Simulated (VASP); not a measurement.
# Sc4Ga7 (a cell with a defect) in VASP: notebook

The runs below take Sc4Ga7 (a cell with a defect) through single point, with PBE.

Everything below comes from runs of VASP 6.6.1. Logs are shortened: lines on timing, memory, paths and dates and some standing lists are left out, and cuts for length are marked.

### 1 Starting point

The cell holds a defect, 11 atoms: a = 5.643 Å, b = 8.409 Å, c = 5.643 Å, α = 68.13°, β = 106.96°, γ = 111.87°.

### 2 Single point, PBE

File INCAR:

```
ALGO = Fast
EDIFF = 1E-7
ENCUT = 520
GGA = PE
ISIF = 2
ISMEAR = -1
LASPH = T
LCHARG = T
LELF = T
LREAL = F
LVHAR = T
LWAVE = F
NBANDS = 78
NELM = 100
PREC = Accurate
SIGMA = 0.1
```

File KPOINTS:

```
k-points
0
Gamma
  3 2 3
```

File POSCAR:

```
Sc4Ga7
1.0
   -2.1021852500      3.3584190000      4.0185251300
    8.4087420000      0.0000000000     -0.0000005200
    2.1021852500      3.3584190000     -4.0185251300
Ga Sc
7 4
Direct
    0.2017885709      0.0499908713      0.8672468889
    0.7755956884      0.3835598318      0.1428162191
    0.3765680341      0.4007548656      0.7369195921
    0.2252463896      0.6121501468      0.8649180598
    0.6262118484      0.5975899759      0.2708435815
    0.7847214447      0.9540810733      0.1301090157
    0.4651779645      0.9761650986      0.5620949875
    0.8124499825      0.2971959320      0.7006706257
    0.2082867131      0.2473500238      0.2940895538
    0.8010768322      0.7551234047      0.7025789058
    0.1910828407      0.7008074152      0.3071840521
```

Potentials or basis: VASP PAW PBE potentials, release 64 (Ga_d, Sc_sv).

The run is started by

```
$ cat potpaw_PBE.64/Ga_d/POTCAR potpaw_PBE.64/Sc_sv/POTCAR > POTCAR
$ mpirun -np 1 vasp_std > vasp.out
```

OUTCAR:

```text
EDIFF = 1E-7
   ENCUT = 520
   GGA = PE
   ISIF = 2
   ISMEAR = -1
   LASPH = T
   LREAL = F
   NELM = 100
   PREC = Accurate

 ion  position               nearest neighbor table
   1  0.202  0.050  0.867-   3 2.62   6 2.85  10 2.90   9 3.04  11 3.05
   2  0.776  0.384  0.143-   5 2.63   3 2.71   9 2.85   8 2.92   8 2.93  11 3.06  10 3.17
   3  0.377  0.401  0.737-   1 2.62   4 2.62   2 2.71   8 2.94   8 2.98   9 2.99  10 3.03  11 3.04

   4  0.225  0.612  0.865-   3 2.62   5 2.71  10 2.84   7 2.91  11 2.92  11 2.93   8 3.05   9 3.11

   5  0.626  0.598  0.271-   2 2.63   6 2.66   4 2.71  11 2.94  10 2.95  11 2.97   9 3.00   8 3.05

   6  0.785  0.954  0.130-   5 2.66   1 2.85   9 2.94   8 2.98  10 3.03
   7  0.465  0.976  0.562-   9 2.86  10 2.89  11 2.89   8 2.91   4 2.91
   8  0.812  0.297  0.701-   7 2.91   2 2.92   2 2.93   3 2.94   3 2.98   6 2.98   4 3.05   5 3.05
                             9 3.42
   9  0.208  0.247  0.294-   2 2.85   7 2.86   6 2.94   3 2.99   5 3.00   1 3.04   4 3.11   8 3.42

  10  0.801  0.755  0.703-   4 2.84   7 2.89   1 2.90   5 2.95   6 3.03   3 3.03   2 3.17
  11  0.191  0.701  0.307-   7 2.89   4 2.92   4 2.93   5 2.94   5 2.97   3 3.04   1 3.05   2 3.06

  LATTYP: Found a base centered monoclinic cell.
 ALAT       =     9.0703312058
 B/A-ratio  =     0.7405284160
 C/A-ratio  =     0.9270600829
 COS(beta)  =    -0.4635300411

  Lattice vectors:

 A1 = (  -2.1021852500,   3.3584190000,   4.0185251300)
 A2 = (  -2.1021852500,  -3.3584190000,   4.0185251300)
 A3 = (   8.4087420000,   0.0000000000,  -0.0000005200)

Analysis of symmetry for initial positions (statically):
=====================================================================
 Subroutine PRICEL returns:
 Original cell was already a primitive cell.

 Routine SETGRP: Setting up the symmetry group for a
 base centered monoclinic supercell.

 Subroutine GETGRP returns: Found  1 space group operations
 (whereof  1 operations were pure point group operations)
 out of a pool of  4 trial point group operations.

The static configuration has the point symmetry C_1 .

Analysis of symmetry for dynamics (positions and initial velocities):
=====================================================================
 Subroutine PRICEL returns:
 Original cell was already a primitive cell.

 Routine SETGRP: Setting up the symmetry group for a
 base centered monoclinic supercell.

 Subroutine GETGRP returns: Found  1 space group operations
 (whereof  1 operations were pure point group operations)
 out of a pool of  4 trial point group operations.

The dynamic configuration has the point symmetry C_1 .

 Subroutine INISYM returns: Found  1 space group operations
 (whereof  1 operations are pure point group operations),
 and found     1 'primitive' translations

----------------------------------------------------------------------------------------

                                     Primitive cell

  volume of cell :     226.9669

  direct lattice vectors                    reciprocal lattice vectors
    -2.102185250  3.358419000  4.018525130     0.000000008  0.148879577  0.124423762
     8.408742000  0.000000000 -0.000000520     0.118923857  0.000000000  0.062211874
     2.102185250  3.358419000 -4.018525130    -0.000000008  0.148879577 -0.124423762

  length of vectors
     5.643288512  8.408742000  5.643288512     0.194026805  0.134213267  0.194026805

  position of ions in fractional coordinates (direct lattice)
     0.201788571  0.049990871  0.867246889
     0.775595688  0.383559832  0.142816219
     0.376568034  0.400754866  0.736919592
     0.225246390  0.612150147  0.864918060
     0.626211848  0.597589976  0.270843582
     0.784721445  0.954081073  0.130109016
     0.465177965  0.976165099  0.562094987
     0.812449982  0.297195932  0.700670626
     0.208286713  0.247350024  0.294089554
     0.801076832  0.755123405  0.702578906
     0.191082841  0.700807415  0.307184052

  ion indices of the primitive-cell ions
   primitive index   ion index
                 1           1
                 2           2
                 3           3
                 4           4
                 5           5
                 6           6
                 7           7
                 8           8
                 9           9
                10          10
                11          11

----------------------------------------------------------------------------------------

 KPOINTS: k-points

Automatic generation of k-mesh.
 Grid dimensions read from file:
 generate k-points for:    3    2    3

 Generating k-lattice:

  Cartesian coordinates                     Fractional coordinates (reciprocal lattice)
     0.000000003  0.049626526  0.041474587     0.333333333 -0.000000000 -0.000000000
     0.059461929  0.000000000  0.031105937     0.000000000  0.500000000  0.000000000
    -0.000000003  0.049626526 -0.041474587    -0.000000000  0.000000000  0.333333333

  Length of vectors
     0.064675602  0.067106634  0.064675602

  Shift w.r.t. Gamma in fractional coordinates (k-lattice)
     0.000000000  0.000000000  0.000000000

 Subroutine IBZKPT returns following result:
 ===========================================

 Found     10 irreducible k-points:

 Following reciprocal coordinates:
            Coordinates               Weight
  0.000000  0.000000  0.000000      1.000000
  0.333333  0.000000  0.000000      2.000000
  0.000000 -0.000000  0.333333      2.000000
  0.000000  0.500000  0.000000      1.000000
  0.333333  0.500000  0.000000      2.000000
  0.000000  0.500000  0.333333      2.000000
  0.333333  0.000000  0.333333      2.000000
 -0.333333 -0.000000  0.333333      2.000000
  0.333333  0.500000  0.333333      2.000000
 -0.333333  0.500000  0.333333      2.000000
   k-points           NKPTS =     10   k-points in BZ     NKDIM =     10   number of bands    NBANDS=     78
   number of dos      NEDOS =    301   number of ions     NIONS =     11
   total plane-waves  NPLWV = 112896
   dimension x,y,z NGX =    42 NGY =   64 NGZ =   42
   dimension x,y,z NGXF=    84 NGYF=  128 NGZF=   84
   ions per type =               7   4
   NGX,Y,Z   is equivalent  to a cutoff of  12.37, 12.65, 12.37 a.u.
   NGXF,Y,Z  is equivalent  to a cutoff of  24.75, 25.31, 24.75 a.u.
 SYSTEM =  unknown system
   PREC   = accura    normal or accurate (medium, high low for compatibility)
   ISTART =      0    job   : 0-new  1-cont  2-samecut
   ICHARG =      2    charge: 1-file 2-atom 10-const
   ISPIN  =      1    spin polarized calculation?
   LNONCOLLINEAR =      F non collinear calculations
   LSORBIT =      F    spin-orbit coupling
   LASPH  =      T    aspherical Exc in radial PAW
   ENCUT  =  520.0 eV  38.22 Ry    6.18 a.u.  10.49 15.63 10.49*2*pi/ulx,y,z
   NELM   =    100;   NELMIN=  2; NELMDL= -5     # of ELM steps
   EDIFF  = 0.1E-06   stopping-criterion for ELM
   LREAL  =      F    real-space projection
   EDIFFG = 0.1E-05   stopping-criterion for IOM
   NSW    =      0    number of steps for IOM
   IBRION =     -1    ionic relax: 0-MD 1-quasi-New 2-CG
   NFREE  =      0    steps in history (QN), initial steepest desc. (CG)
   ISIF   =      2    stress and relaxation
   ISYM   =      2    0-nonsym 1-usesym 2-fastsym
   POTIM  = 0.5000    time-step for ionic-motion
   TEBEG  =    0.0;   TEEND  =   0.0 temperature during run
   PSTRESS=    0.0 pullay stress
   NELECT =     135.0000    total number of electrons
   NUPDOWN=      -1.0000    fix difference up-down
   EMIN   =  10.00;   EMAX   =-10.00  energy-range for DOS
   EFERMI =   0.00;   METHOD = LEGACY
   ISMEAR =    -1;   SIGMA  =   0.10  broadening in eV -4-tet -1-fermi 0-gaus
   EFERMI_NEDOS =   21; number of points for ismear=-14 and -15
   IALGO  =     68    algorithm
   IMIX   =      4    mixing-type and parameters
     AMIX     =   0.40;   BMIX     =  1.00
     AMIX_MAG =   1.60;   BMIX_MAG =  1.00
  volume/ion in A,a.u.               =      20.63       139.24
  Fermi-wavevector in a.u.,A,eV,Ry     =   1.376782  2.601741 25.790239  1.895529
  Thomas-Fermi vector in A             =   2.501995
   LORBIT       =      0    0 simple, 1 ext, 2 COOP (PROOUT), +10 PAW based schemes
   GGA     = PE    functional components
   LHFCALC =     F    Hartree Fock is set to
   AEXX    =    0.0000 exact exchange contribution
   IVDW    =     0    specifies the selected vdW correction
   LEPSILON=     F    determine dielectric tensor
   LRPA    =     F    only Hartree local field effects (RPA)
 non-spin polarized calculation
 RMM-DIIS sequential band-by-band and
  energy-cutoff  :      520.00
  volume of cell :      226.97
 maximum number of plane-waves:      6150
 NGX is ok and might be reduce to    42
   NGX = 21   NGY = 31   NGZ = 21

 number of electron     134.9999976 magnetization

 Free energy of the ion-electron system (eV)
  ---------------------------------------------------
  ext. energy  EPLUGINS =         0.00000000
  ---------------------------------------------------
  free energy    TOTEN  =       -50.49936815 eV

  energy without entropy =      -50.23548029  energy(sigma->0) =      -50.36742422

 E-fermi :   4.6870     XC(G=0): -10.5530

 val. band max:        4.6763174129   @ k =   0.0000   0.5000   0.3333
 cond. band min:       4.7171919567   @ k =   0.3333   0.0000   0.3333
 fundamental gap:      0.0408745438
 Fermi energy:         4.6870237612

 k-point     1 :       0.0000    0.0000    0.0000
  band No.  band energies     occupation
      1     -45.0379      2.00000
      2     -45.0289      2.00000
      3     -44.9857      2.00000
      4     -44.9592      2.00000
      5     -23.7214      2.00000
      6     -23.7090      2.00000
[... 70 lines left out ...]
     77       7.0439      0.00000
     78       7.2540      0.00000
[... 727 lines left out ...]
     77       6.7950      0.00000
     78       6.9162      0.00000

------------------------ aborting loop because EDIFF is reached ----------------------------------------

  FORCE on cell =-STRESS in cart. coord.  units (eV):
  Direction    XX          YY          ZZ          XY          YZ          ZX
  --------------------------------------------------------------------------------------
  -------------------------------------------------------------------------------------
  Total       -4.6888832     -5.2669762     -8.7514667      0.3362398      0.3598153     -0.4307332
  in kB      -33.0991939    -37.1799980    -61.7772895      2.3735432      2.5399642     -3.0405792
  external PRESSURE =     -44.0188271 kB  Pullay stress =       0.0000000 kB

 VOLUME and BASIS-vectors are now :
 -----------------------------------------------------------------------------
  energy-cutoff  :      520.00
  volume of cell :      226.97
      direct lattice vectors                 reciprocal lattice vectors
    -2.102185250  3.358419000  4.018525130     0.000000008  0.148879577  0.124423762
     8.408742000  0.000000000 -0.000000520     0.118923857  0.000000000  0.062211874
     2.102185250  3.358419000 -4.018525130    -0.000000008  0.148879577 -0.124423762

 POSITION                                       TOTAL-FORCE (eV/Angst)
 -----------------------------------------------------------------------------------
      1.81928      3.59027     -2.67416         0.022444     -0.000335      0.026150
      1.89504      3.08441      2.54284        -0.015236     -0.014699     -0.029901
      4.12737      3.73956     -1.44808        -0.007971     -0.008050      0.038194
      6.49212      3.66123     -2.57054        -0.024663      0.032053      0.049120
      4.27793      3.01269      1.42806         0.003770      0.014613      0.013367
      6.64650      3.07238      2.63058         0.027199     -0.049835     -0.032002
      8.41206      3.45001     -0.38946         0.003891      0.046223     -0.209176
      2.26406      5.08169      0.44919        -0.033181      0.024004      0.030787
      2.26028      1.68719     -0.34480        -0.029565     -0.015252      0.056362
      6.14258      5.04991      0.39582         0.024978     -0.003490      0.027552
      6.13698      1.67339     -0.46656         0.028335     -0.025231      0.029547
 -----------------------------------------------------------------------------------
    total drift:                                0.001155     -0.001909      0.001856

  FREE ENERGIE OF THE ION-ELECTRON SYSTEM (eV)
  ---------------------------------------------------
  free  energy   TOTEN  =       -50.4993681491 eV

  energy  without entropy=      -50.2354802852  energy(sigma->0) =      -50.36742422
```

Run time: 3.6 min. Hardware: 1 thread of Intel Xeon 6975P-C (Granite Rapids), shared host; peak memory 0.4 GiB.

Results:

| Item | Value |
| --- | --- |
| Free energy | -50.4994 eV |
| Pressure | -4.4 GPa |
| Largest force | 0.214 eV/Å |
| Band gap on the k mesh | none (metal or under the smearing width) |

Forces in eV/Å, atoms in the order of the input:
```
Ga   0.022  0.000  0.026
Ga  -0.015 -0.015 -0.030
Ga  -0.008 -0.008  0.038
Ga  -0.025  0.032  0.049
Ga   0.004  0.015  0.013
Ga   0.027 -0.050 -0.032
Ga   0.004  0.046 -0.209
Sc  -0.033  0.024  0.031
Sc  -0.030 -0.015  0.056
Sc   0.025 -0.003  0.028
Sc   0.028 -0.025  0.030
```

Levels at points of the mesh, in eV from the Fermi level:
| k point | band 64 | band 65 | band 66 | band 67 | band 68 | band 69 | band 70 | band 71 | band 72 | band 73 |
| --- | --- | --- | --- | --- | --- | --- | --- | --- | --- | --- |
| (0.00, 0.00, 0.00) | -1.24 | -1.08 | -0.98 | -0.54 | -0.40 | -0.24 | 0.23 | 0.65 | 1.40 | 1.51 |
| (0.00, 0.50, 0.00) | -1.22 | -1.13 | -0.97 | -0.63 | -0.48 | -0.33 | 0.68 | 0.74 | 1.29 | 1.48 |

Caveat: the k mesh is coarse (spacing up to 0.42 Å⁻¹), so the values aren't converged.

### 3 Single point, PBE

File INCAR:

```
SYSTEM = Sc4Ga7
ALGO = Fast
EDIFF = 1E-6
ENCUT = 520
GGA = PE
ISIF = 2
ISMEAR = -1
LASPH = .TRUE.
LCHARG = .FALSE.
LREAL = .FALSE.
LWAVE = .FALSE.
NBANDS = 78
NELM = 100
PREC = Accurate
SIGMA = 0.1
```

File KPOINTS:

```
k-points
0
G
  3 2 3
  0 0 0
```

File POSCAR:

```
Sc4Ga7
1.0
   -2.1021852500      3.3584190000      4.0185251300
    8.4087420000      0.0000000000     -0.0000005200
    2.1021852500      3.3584190000     -4.0185251300
Ga Sc
7 4
Direct
    0.2154048015      0.0461670895      0.8694255904
    0.7664221072      0.3803971635      0.1438130362
    0.3752486838      0.4004130794      0.7343248983
    0.2347920558      0.6199284574      0.8582749498
    0.6259914786      0.5999249220      0.2677233914
    0.7857459680      0.9541804690      0.1326477762
    0.5005547426      1.0001409056      0.5011404002
    0.8137215870      0.2997153341      0.6990580871
    0.2026193513      0.2481943011      0.2953063096
    0.7985998242      0.7521488412      0.7067346799
    0.1875254016      0.7006468875      0.3029952869
```

Potentials or basis: VASP PAW PBE potentials, release 64 (Ga_d, Sc_sv).

The run is started by

```
$ cat potpaw_PBE.64/Ga_d/POTCAR potpaw_PBE.64/Sc_sv/POTCAR > POTCAR
$ mpirun -np 1 vasp_std > vasp.out
```

OUTCAR:

```text
SYSTEM = Sc4Ga7
   EDIFF = 1E-6
   ENCUT = 520
   GGA = PE
   ISIF = 2
   ISMEAR = -1
   LASPH = .TRUE.
   LREAL = .FALSE.
   NELM = 100
   PREC = Accurate

 ion  position               nearest neighbor table
   1  0.215  0.046  0.869-   3 2.64  10 2.93  11 3.01   9 3.04
   2  0.766  0.380  0.144-   5 2.63   3 2.69   9 2.85   8 2.90   8 2.94  11 3.08  10 3.16
   3  0.375  0.400  0.734-   4 2.63   1 2.64   2 2.69   8 2.93   9 2.96   8 2.98  10 3.01  11 3.05

[... 1030 lines left out ...]
  external PRESSURE =     -44.4378847 kB  Pullay stress =       0.0000000 kB

 VOLUME and BASIS-vectors are now :
 -----------------------------------------------------------------------------
  energy-cutoff  :      520.00
  volume of cell :      226.97
      direct lattice vectors                 reciprocal lattice vectors
    -2.102185250  3.358419000  4.018525130     0.000000008  0.148879577  0.124423762
     8.408742000  0.000000000 -0.000000520     0.118923857  0.000000000  0.062211874
     2.102185250  3.358419000 -4.018525130    -0.000000008  0.148879577 -0.124423762

 POSITION                                       TOTAL-FORCE (eV/Angst)
 -----------------------------------------------------------------------------------
      1.76308      3.64331     -2.62820        -0.025973      0.017905      0.013903
      1.88982      3.05695      2.50197        -0.024248      0.001349      0.003417
      4.12181      3.72641     -1.44296         0.009942     -0.025082      0.012214
      6.52350      3.67098     -2.50548         0.023851     -0.001564     -0.003107
      4.29147      3.00147      1.43971        -0.009341      0.024492     -0.012410
      6.65052      3.08435      2.62449         0.026274     -0.017610     -0.013697
      0.00242      3.36411     -0.00235        -0.000191      0.000379     -0.000541
      2.27918      5.08055      0.46078         0.000426     -0.003875     -0.004973
      2.28185      1.67224     -0.37247         0.008573     -0.007488      0.001843
      6.13151      5.05554      0.36916        -0.008665      0.007574     -0.001332
      6.13430      1.64737     -0.46402        -0.000648      0.003919      0.004683
 -----------------------------------------------------------------------------------
    total drift:                                0.000116      0.001042     -0.000350

  FREE ENERGIE OF THE ION-ELECTRON SYSTEM (eV)
  ---------------------------------------------------
  free  energy   TOTEN  =       -50.4545298218 eV

  energy  without entropy=      -50.1877704846  energy(sigma->0) =      -50.32115015
```

OSZICAR:

```text
N       E                     dE             d eps       ncg     rms          rms(c)
DAV:   1     0.218773771639E+04    0.21877E+04   -0.58722E+04  1566   0.283E+03
DAV:   2     0.336434455158E+03   -0.18513E+04   -0.18100E+04  1736   0.881E+02
DAV:   3    -0.147722288340E+02   -0.35121E+03   -0.34159E+03  1812   0.362E+02
[... 15 lines left out ...]
RMM:  19    -0.504545191052E+02   -0.72734E-05   -0.73665E-05  1381   0.129E-02    0.154E-03
RMM:  20    -0.504545252293E+02   -0.61241E-05   -0.63162E-05  1294   0.972E-03    0.157E-03
RMM:  21    -0.504545272322E+02   -0.20030E-05   -0.22627E-05  1272   0.826E-03    0.664E-04
RMM:  22    -0.504545291311E+02   -0.18989E-05   -0.19519E-05  1228   0.637E-03    0.298E-04
RMM:  23    -0.504545298218E+02   -0.69068E-06   -0.81303E-06  1181   0.528E-03
   1 F= -.50454530E+02 E0= -.50321150E+02  d E =-.266759E+00
```

stdout:

```text
POSCAR found type information on POSCAR GaSc
 POSCAR found :  2 types and      11 ions
 scaLAPACK will be used
 LDA part: xc-table for (Slater+PW92), standard interpolation
 POSCAR, INCAR and KPOINTS ok, starting setup
 FFT: planning ... GRIDC
 FFT: planning ... GRID_SOFT
 FFT: planning ... GRID
 WAVECAR not read
 entering main loop
```

Wall time 3 min (1 thread of Intel Xeon 6975P-C (Granite Rapids), shared host); peak memory 0.4 GiB.

What came out:

| Property | Result |
| --- | --- |
| Free energy | -50.4545 eV |
| Pressure | -4.4 GPa |
| Largest force | 0.034 eV/Å |
| Band gap on the k mesh | none (metal or under the smearing width) |

Forces on the atoms (eV/Å):
```
Ga  -0.026  0.018  0.014
Ga  -0.024  0.001  0.003
Ga   0.010 -0.025  0.012
Ga   0.024 -0.002 -0.003
Ga  -0.009  0.024 -0.012
Ga   0.026 -0.018 -0.014
Ga   0.000  0.000 -0.001
Sc   0.000 -0.004 -0.005
Sc   0.009 -0.007  0.002
Sc  -0.009  0.008 -0.001
Sc  -0.001  0.004  0.005
```

Caveat: the k mesh is coarse (spacing up to 0.42 Å⁻¹), so the values aren't converged.

(Continued in part 2 of 2.)
